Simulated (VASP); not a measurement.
# Pt23Au in VASP: single point with PBEsol

Aim: the single point of Pt23Au with PBEsol.

Everything below comes from runs of VASP 6.6.1. Logs are shortened: lines on timing, memory, paths and dates and some standing lists are left out, and cuts for length are marked.

### Step 1. The cell of the first run

The cell holds a slab with vacuum, 24 atoms: a = 5.546 Å, b = 5.546 Å, c = 27.321 Å, α = 90.00°, β = 90.00°, γ = 60.00°.

### Step 2. Single point, PBEsol

File INCAR:

```
SYSTEM = Pt23Au
PREC = Accurate
ENCUT = 520
EDIFF = 1E-6
ISMEAR = -1
SIGMA = 0.05
LREAL = Auto
LASPH = .True.
NELM = 60
ALGO = Normal
ISIF = 2
LWAVE = .False.
LCHARG = .False.
LDIPOL = .True.
IDIPOL = 3
DIPOL = 0.5 0.5 0.500
GGA = PS
NBANDS = 138
KPAR = 4
```

File KPOINTS:

```
regular mesh
0
Gamma
  12 12 1
  0 0 0
```

File POSCAR:

```
Pt23Au
1.0
    5.5462627489      0.0000000001      0.0000000000
    2.7731313744      4.8032044367      0.0000000000
    0.0000000000      0.0000000000     27.3212614285
Pt Au
23 1
Direct
    0.0000000000      0.0000000000      0.7068896265
    0.0000000000      0.5000000000      0.7068896265
    0.5000000000      0.0000000000      0.7068896265
    0.5000000000      0.5000000000      0.7068896265
    0.1666666667      0.1666666667      0.6235990271
    0.1666666667      0.6666666667      0.6235990271
    0.6666666667      0.1666666667      0.6235990271
    0.6666666667      0.6666666667      0.6235990271
    0.3333333333      0.8333333333      0.5414375500
    0.8333333333      0.3333333333      0.5414375500
    0.8333333333      0.8333333333      0.5414375500
    0.0000000000      0.0000000000      0.4585624500
    0.0000000000      0.5000000000      0.4585624500
    0.5000000000      0.0000000000      0.4585624500
    0.5000000000      0.5000000000      0.4585624500
    0.1666666667      0.1666666667      0.3764009729
    0.1666666667      0.6666666667      0.3764009729
    0.6666666667      0.1666666667      0.3764009729
    0.6666666667      0.6666666667      0.3764009729
    0.3333333333      0.3333333333      0.2931103735
    0.3333333333      0.8333333333      0.2931103735
    0.8333333333      0.3333333333      0.2931103735
    0.8333333333      0.8333333333      0.2931103735
    0.3333333333      0.3333333333      0.5414375500
```

Potentials or basis: VASP PAW PBE potentials, release 64 (Pt, Au).

Launch:

```bash
cat potpaw_PBE.64/Pt/POTCAR potpaw_PBE.64/Au/POTCAR > POTCAR
mpirun -np 4 vasp_std > vasp.out
```

OUTCAR:

```text
SYSTEM = Pt23Au
   PREC = Accurate
   ENCUT = 520
   EDIFF = 1E-6
   ISMEAR = -1
   LREAL = Auto
   LASPH = .True.
   NELM = 60
   ISIF = 2
   GGA = PS

 ion  position               nearest neighbor table
   1  0.000  0.000  0.707-   3 2.77   3 2.77   4 2.77   4 2.77   2 2.77   2 2.77   7 2.78   6 2.78
                             5 2.78
   2  0.000  0.500  0.707-   4 2.77   4 2.77   3 2.77   3 2.77   1 2.77   1 2.77   8 2.78   5 2.78
                             6 2.78
   3  0.500  0.000  0.707-   1 2.77   1 2.77   2 2.77   2 2.77   4 2.77   4 2.77   5 2.78   8 2.78
                             7 2.78
   4  0.500  0.500  0.707-   2 2.77   2 2.77   1 2.77   1 2.77   3 2.77   3 2.77   6 2.78   7 2.78
                             8 2.78
   5  0.167  0.167  0.624-  24 2.76  10 2.76   9 2.76   7 2.77   7 2.77   8 2.77   8 2.77   6 2.77
                             6 2.77   3 2.78   2 2.78   1 2.78
   6  0.167  0.667  0.624-   9 2.76  11 2.76  24 2.76   8 2.77   8 2.77   7 2.77   7 2.77   5 2.77
                             5 2.77   4 2.78   1 2.78   2 2.78
   7  0.667  0.167  0.624-  10 2.76  24 2.76  11 2.76   5 2.77   5 2.77   6 2.77   6 2.77   8 2.77
                             8 2.77   1 2.78   4 2.78   3 2.78
   8  0.667  0.667  0.624-  11 2.76   9 2.76  10 2.76   6 2.77   6 2.77   5 2.77   5 2.77   7 2.77
                             7 2.77   2 2.78   3 2.78   4 2.78
   9  0.333  0.833  0.541-   6 2.76   8 2.76   5 2.76  12 2.77  15 2.77  14 2.77  11 2.77  11 2.77
[... 17 lines left out ...]
  18  0.667  0.167  0.376-  12 2.76  15 2.76  14 2.76  16 2.77  16 2.77  17 2.77  17 2.77  19 2.77
                            19 2.77  22 2.78  20 2.78  23 2.78
  19  0.667  0.667  0.376-  13 2.76  14 2.76  15 2.76  17 2.77  17 2.77  16 2.77  16 2.77  18 2.77
                            18 2.77  23 2.78  21 2.78  22 2.78
  20  0.333  0.333  0.293-  22 2.77  22 2.77  23 2.77  23 2.77  21 2.77  21 2.77  16 2.78  18 2.78
                            17 2.78
  21  0.333  0.833  0.293-  23 2.77  23 2.77  22 2.77  22 2.77  20 2.77  20 2.77  17 2.78  19 2.78
                            16 2.78
  22  0.833  0.333  0.293-  20 2.77  20 2.77  21 2.77  21 2.77  23 2.77  23 2.77  18 2.78  16 2.78
                            19 2.78
  23  0.833  0.833  0.293-  21 2.77  21 2.77  20 2.77  20 2.77  22 2.77  22 2.77  19 2.78  17 2.78
                            18 2.78
  24  0.333  0.333  0.541-   5 2.76   7 2.76   6 2.76  13 2.77  14 2.77  15 2.77  10 2.77  10 2.77
                            11 2.77  11 2.77   9 2.77   9 2.77

  LATTYP: Found a hexagonal cell.
 ALAT       =     5.5462627490
 C/A-ratio  =     4.9260669148

  Lattice vectors:

 A1 = (  -2.7731313744,  -4.8032044367,   0.0000000000)
 A2 = (   5.5462627489,   0.0000000001,   0.0000000000)
 A3 = (   0.0000000000,   0.0000000000,  27.3212614285)

Analysis of symmetry for initial positions (statically):
=====================================================================
 Subroutine PRICEL returns:
 Original cell was already a primitive cell.

 Routine SETGRP: Setting up the symmetry group for a
 hexagonal supercell.

 Subroutine GETGRP returns: Found  6 space group operations
 (whereof  6 operations were pure point group operations)
 out of a pool of 24 trial point group operations.

The static configuration has the point symmetry C_3v.

Analysis of symmetry for dynamics (positions and initial velocities):
=====================================================================
 Subroutine PRICEL returns:
 Original cell was already a primitive cell.

 Routine SETGRP: Setting up the symmetry group for a
 hexagonal supercell.

 Subroutine GETGRP returns: Found  6 space group operations
 (whereof  6 operations were pure point group operations)
 out of a pool of 24 trial point group operations.

The dynamic configuration has the point symmetry C_3v.

 Subroutine INISYM returns: Found  6 space group operations
 (whereof  6 operations are pure point group operations),
 and found     1 'primitive' translations

----------------------------------------------------------------------------------------

                                     Primitive cell

  volume of cell :     727.8339

  direct lattice vectors                    reciprocal lattice vectors
     5.546262749  0.000000000  0.000000000     0.180301591 -0.104097172  0.000000000
     2.773131374  4.803204437  0.000000000    -0.000000000  0.208194345  0.000000000
     0.000000000  0.000000000 27.321261429     0.000000000  0.000000000  0.036601531

  length of vectors
     5.546262749  5.546262749 27.321261429     0.208194345  0.208194345  0.036601531

  position of ions in fractional coordinates (direct lattice)
[... 68 lines left out ...]
     0.017349529  0.017349529  0.036601531

  Shift w.r.t. Gamma in fractional coordinates (k-lattice)
     0.000000000  0.000000000  0.000000000

 Subroutine IBZKPT returns following result:
 ===========================================

 Found     19 irreducible k-points:

 Following reciprocal coordinates:
            Coordinates               Weight
  0.000000  0.000000  0.000000      1.000000
  0.083333  0.000000  0.000000      6.000000
  0.166667  0.000000  0.000000      6.000000
  0.250000  0.000000  0.000000      6.000000
  0.333333  0.000000  0.000000      6.000000
  0.416667  0.000000  0.000000      6.000000
[... 11 lines left out ...]
 -0.416667  0.250000  0.000000     12.000000
 -0.333333  0.333333  0.000000      2.000000
   k-points           NKPTS =     19   k-points in BZ     NKDIM =     19   number of bands    NBANDS=    138
   number of dos      NEDOS =    301   number of ions     NIONS =     24
   total plane-waves  NPLWV = 370440
   dimension x,y,z NGX =    42 NGY =   42 NGZ =  210
   dimension x,y,z NGXF=    84 NGYF=   84 NGZF=  420
   ions per type =              23   1
   NGX,Y,Z   is equivalent  to a cutoff of  12.59, 12.59, 12.78 a.u.
   NGXF,Y,Z  is equivalent  to a cutoff of  25.18, 25.18, 25.56 a.u.
 SYSTEM =  Pt23Au
   PREC   = accura    normal or accurate (medium, high low for compatibility)
   ISTART =      0    job   : 0-new  1-cont  2-samecut
   ICHARG =      2    charge: 1-file 2-atom 10-const
   ISPIN  =      1    spin polarized calculation?
   LNONCOLLINEAR =      F non collinear calculations
   LSORBIT =      F    spin-orbit coupling
   LASPH  =      T    aspherical Exc in radial PAW
   ENCUT  =  520.0 eV  38.22 Ry    6.18 a.u.  10.31 10.31 50.80*2*pi/ulx,y,z
   NELM   =     60;   NELMIN=  2; NELMDL= -5     # of ELM steps
   EDIFF  = 0.1E-05   stopping-criterion for ELM
   LREAL  =      T    real-space projection
   EDIFFG = 0.1E-04   stopping-criterion for IOM
   NSW    =      0    number of steps for IOM
   IBRION =     -1    ionic relax: 0-MD 1-quasi-New 2-CG
   NFREE  =      0    steps in history (QN), initial steepest desc. (CG)
   ISIF   =      2    stress and relaxation
   ISYM   =      2    0-nonsym 1-usesym 2-fastsym
   POTIM  = 0.5000    time-step for ionic-motion
   TEBEG  =    0.0;   TEEND  =   0.0 temperature during run
   PSTRESS=    0.0 pullay stress
   NELECT =     241.0000    total number of electrons
   NUPDOWN=      -1.0000    fix difference up-down
   EMIN   =  10.00;   EMAX   =-10.00  energy-range for DOS
   EFERMI =   0.00;   METHOD = LEGACY
   ISMEAR =    -1;   SIGMA  =   0.05  broadening in eV -4-tet -1-fermi 0-gaus
   EFERMI_NEDOS =   21; number of points for ismear=-14 and -15
   IALGO  =     38    algorithm
   IMIX   =      4    mixing-type and parameters
     AMIX     =   0.40;   BMIX     =  1.00
     AMIX_MAG =   1.60;   BMIX_MAG =  1.00
  volume/ion in A,a.u.               =      30.33       204.65
  Fermi-wavevector in a.u.,A,eV,Ry     =   1.132582  2.140270 17.452773  1.282743
  Thomas-Fermi vector in A             =   2.269284
   LORBIT       =      0    0 simple, 1 ext, 2 COOP (PROOUT), +10 PAW based schemes
   GGA     = PS    functional components
   LHFCALC =     F    Hartree Fock is set to
   AEXX    =    0.0000 exact exchange contribution
   IVDW    =     0    specifies the selected vdW correction
   LEPSILON=     F    determine dielectric tensor
   LRPA    =     F    only Hartree local field effects (RPA)
 non-spin polarized calculation
  energy-cutoff  :      520.00
  volume of cell :      727.83
 maximum number of plane-waves:     19632
 NGX is ok and might be reduce to    42
   NGX = 21   NGY = 21   NGZ =101

 dipolmoment           0.000000      0.000000     -0.049908 electrons x Angstroem

 number of electron     241.0000027 magnetization

 dipolmoment           0.000000      0.000000      0.001905 electrons x Angstroem

 Free energy of the ion-electron system (eV)
  ---------------------------------------------------
  ext. energy  EPLUGINS =         0.00000000
  ---------------------------------------------------
  free energy    TOTEN  =      -157.86361510 eV

  energy without entropy =     -157.50380026  energy(sigma->0) =     -157.68370768

 E-fermi :   2.5217     XC(G=0):  -7.4191

 val. band max:        2.5212891461   @ k =   0.4167   0.0000   0.0000
 cond. band min:       2.5228289536   @ k =   0.5000   0.2500   0.0000
 fundamental gap:      0.0015398075
 Fermi energy:         2.5216622241

 k-point     1 :       0.0000    0.0000    0.0000
  band No.  band energies     occupation
      1      -7.5541      2.00000
      2      -6.7615      2.00000
      3      -5.7898      2.00000
      4      -5.0928      2.00000
      5      -4.7274      2.00000
      6      -4.7274      2.00000
[... 2554 lines left out ...]
    131       3.2693      0.00000
    132       3.3048      0.00000
 [bands above 132 left out]

------------------------ aborting loop because EDIFF is reached ----------------------------------------

 vacuum level on the upper side and lower side of the slab       (xc-potential included)        -0.011        -0.113

  FORCE on cell =-STRESS in cart. coord.  units (eV):
  Direction    XX          YY          ZZ          XY          YZ          ZX
  --------------------------------------------------------------------------------------
  -------------------------------------------------------------------------------------
  Total      -17.8875646    -17.8875646      1.8635045     -0.0000000      0.0000000      0.0000000
  in kB      -39.3758135    -39.3758135      4.1021238     -0.0000000      0.0000000      0.0000000
  external PRESSURE =     -24.8831677 kB  Pullay stress =       0.0000000 kB

 VOLUME and BASIS-vectors are now :
 -----------------------------------------------------------------------------
  energy-cutoff  :      520.00
  volume of cell :      727.83
      direct lattice vectors                 reciprocal lattice vectors
     5.546262749  0.000000000  0.000000000     0.180301591 -0.104097172  0.000000000
     2.773131374  4.803204437  0.000000000    -0.000000000  0.208194345  0.000000000
     0.000000000  0.000000000 27.321261429     0.000000000  0.000000000  0.036601531

 POSITION                                       TOTAL-FORCE (eV/Angst)
 -----------------------------------------------------------------------------------
      0.00000      0.00000     19.31312        -0.000000      0.000000      0.166752
      1.38657      2.40160     19.31312         0.025818     -0.014906     -0.031608
      2.77313      0.00000     19.31312        -0.000000      0.029812     -0.031608
      4.15970      2.40160     19.31312        -0.025818     -0.014906     -0.031608
      1.38657      0.80053     17.03751        -0.152318     -0.087941      0.204788
      2.77313      3.20214     17.03751        -0.000000      0.175882      0.204788
[... 16 lines left out ...]
      6.93283      4.00267      8.00815         0.014140      0.008164      0.002595
      2.77313      1.60107     14.79276        -0.000000      0.000000     -0.193683
 -----------------------------------------------------------------------------------
    total drift:                               -0.000000     -0.000000     -0.007909

  FREE ENERGIE OF THE ION-ELECTRON SYSTEM (eV)
  ---------------------------------------------------
  free  energy   TOTEN  =      -157.8636150971 eV

  energy  without entropy=     -157.5038002588  energy(sigma->0) =     -157.68370768

 vacuum level on the upper side and lower side of the slab         8.364         8.273
```

It took 37 min on 4 MPI ranks of Intel Xeon Platinum 8488C (Sapphire Rapids), shared host; peak memory 1.5 GiB.

Results:

```yaml
Free_energy: -157.8636 eV
Largest_force: 0.270 eV/Å
Band_gap_on_the_k_mesh: zero (an odd number of electrons rules out a gap without spin polarisation)
```

Forces in eV/Å, atoms in the order of the input:
```
Pt   0.000  0.000  0.167
Pt   0.026 -0.015 -0.032
Pt   0.000  0.030 -0.032
Pt  -0.026 -0.015 -0.032
Pt  -0.152 -0.088  0.205
Pt   0.000  0.176  0.205
Pt   0.152 -0.088  0.205
Pt   0.000  0.000 -0.020
Pt   0.010 -0.006 -0.141
Pt   0.000  0.012 -0.141
Pt  -0.010 -0.006 -0.141
Pt   0.000  0.000  0.215
Pt  -0.130  0.075 -0.032
Pt   0.000 -0.150 -0.032
Pt   0.130  0.075 -0.032
Pt   0.000  0.000  0.009
Pt   0.000  0.000  0.009
Pt   0.000  0.000  0.009
Pt   0.000  0.000 -0.215
Pt   0.000  0.000  0.009
Pt  -0.014  0.008  0.003
Pt   0.000 -0.016  0.003
Pt   0.014  0.008  0.003
Au   0.000  0.000 -0.194
```

Caveat: the PAW data sets were made with another functional, which shifts forces and pressure a little; spin-orbit coupling is left out, which moves the levels of the heavy elements.
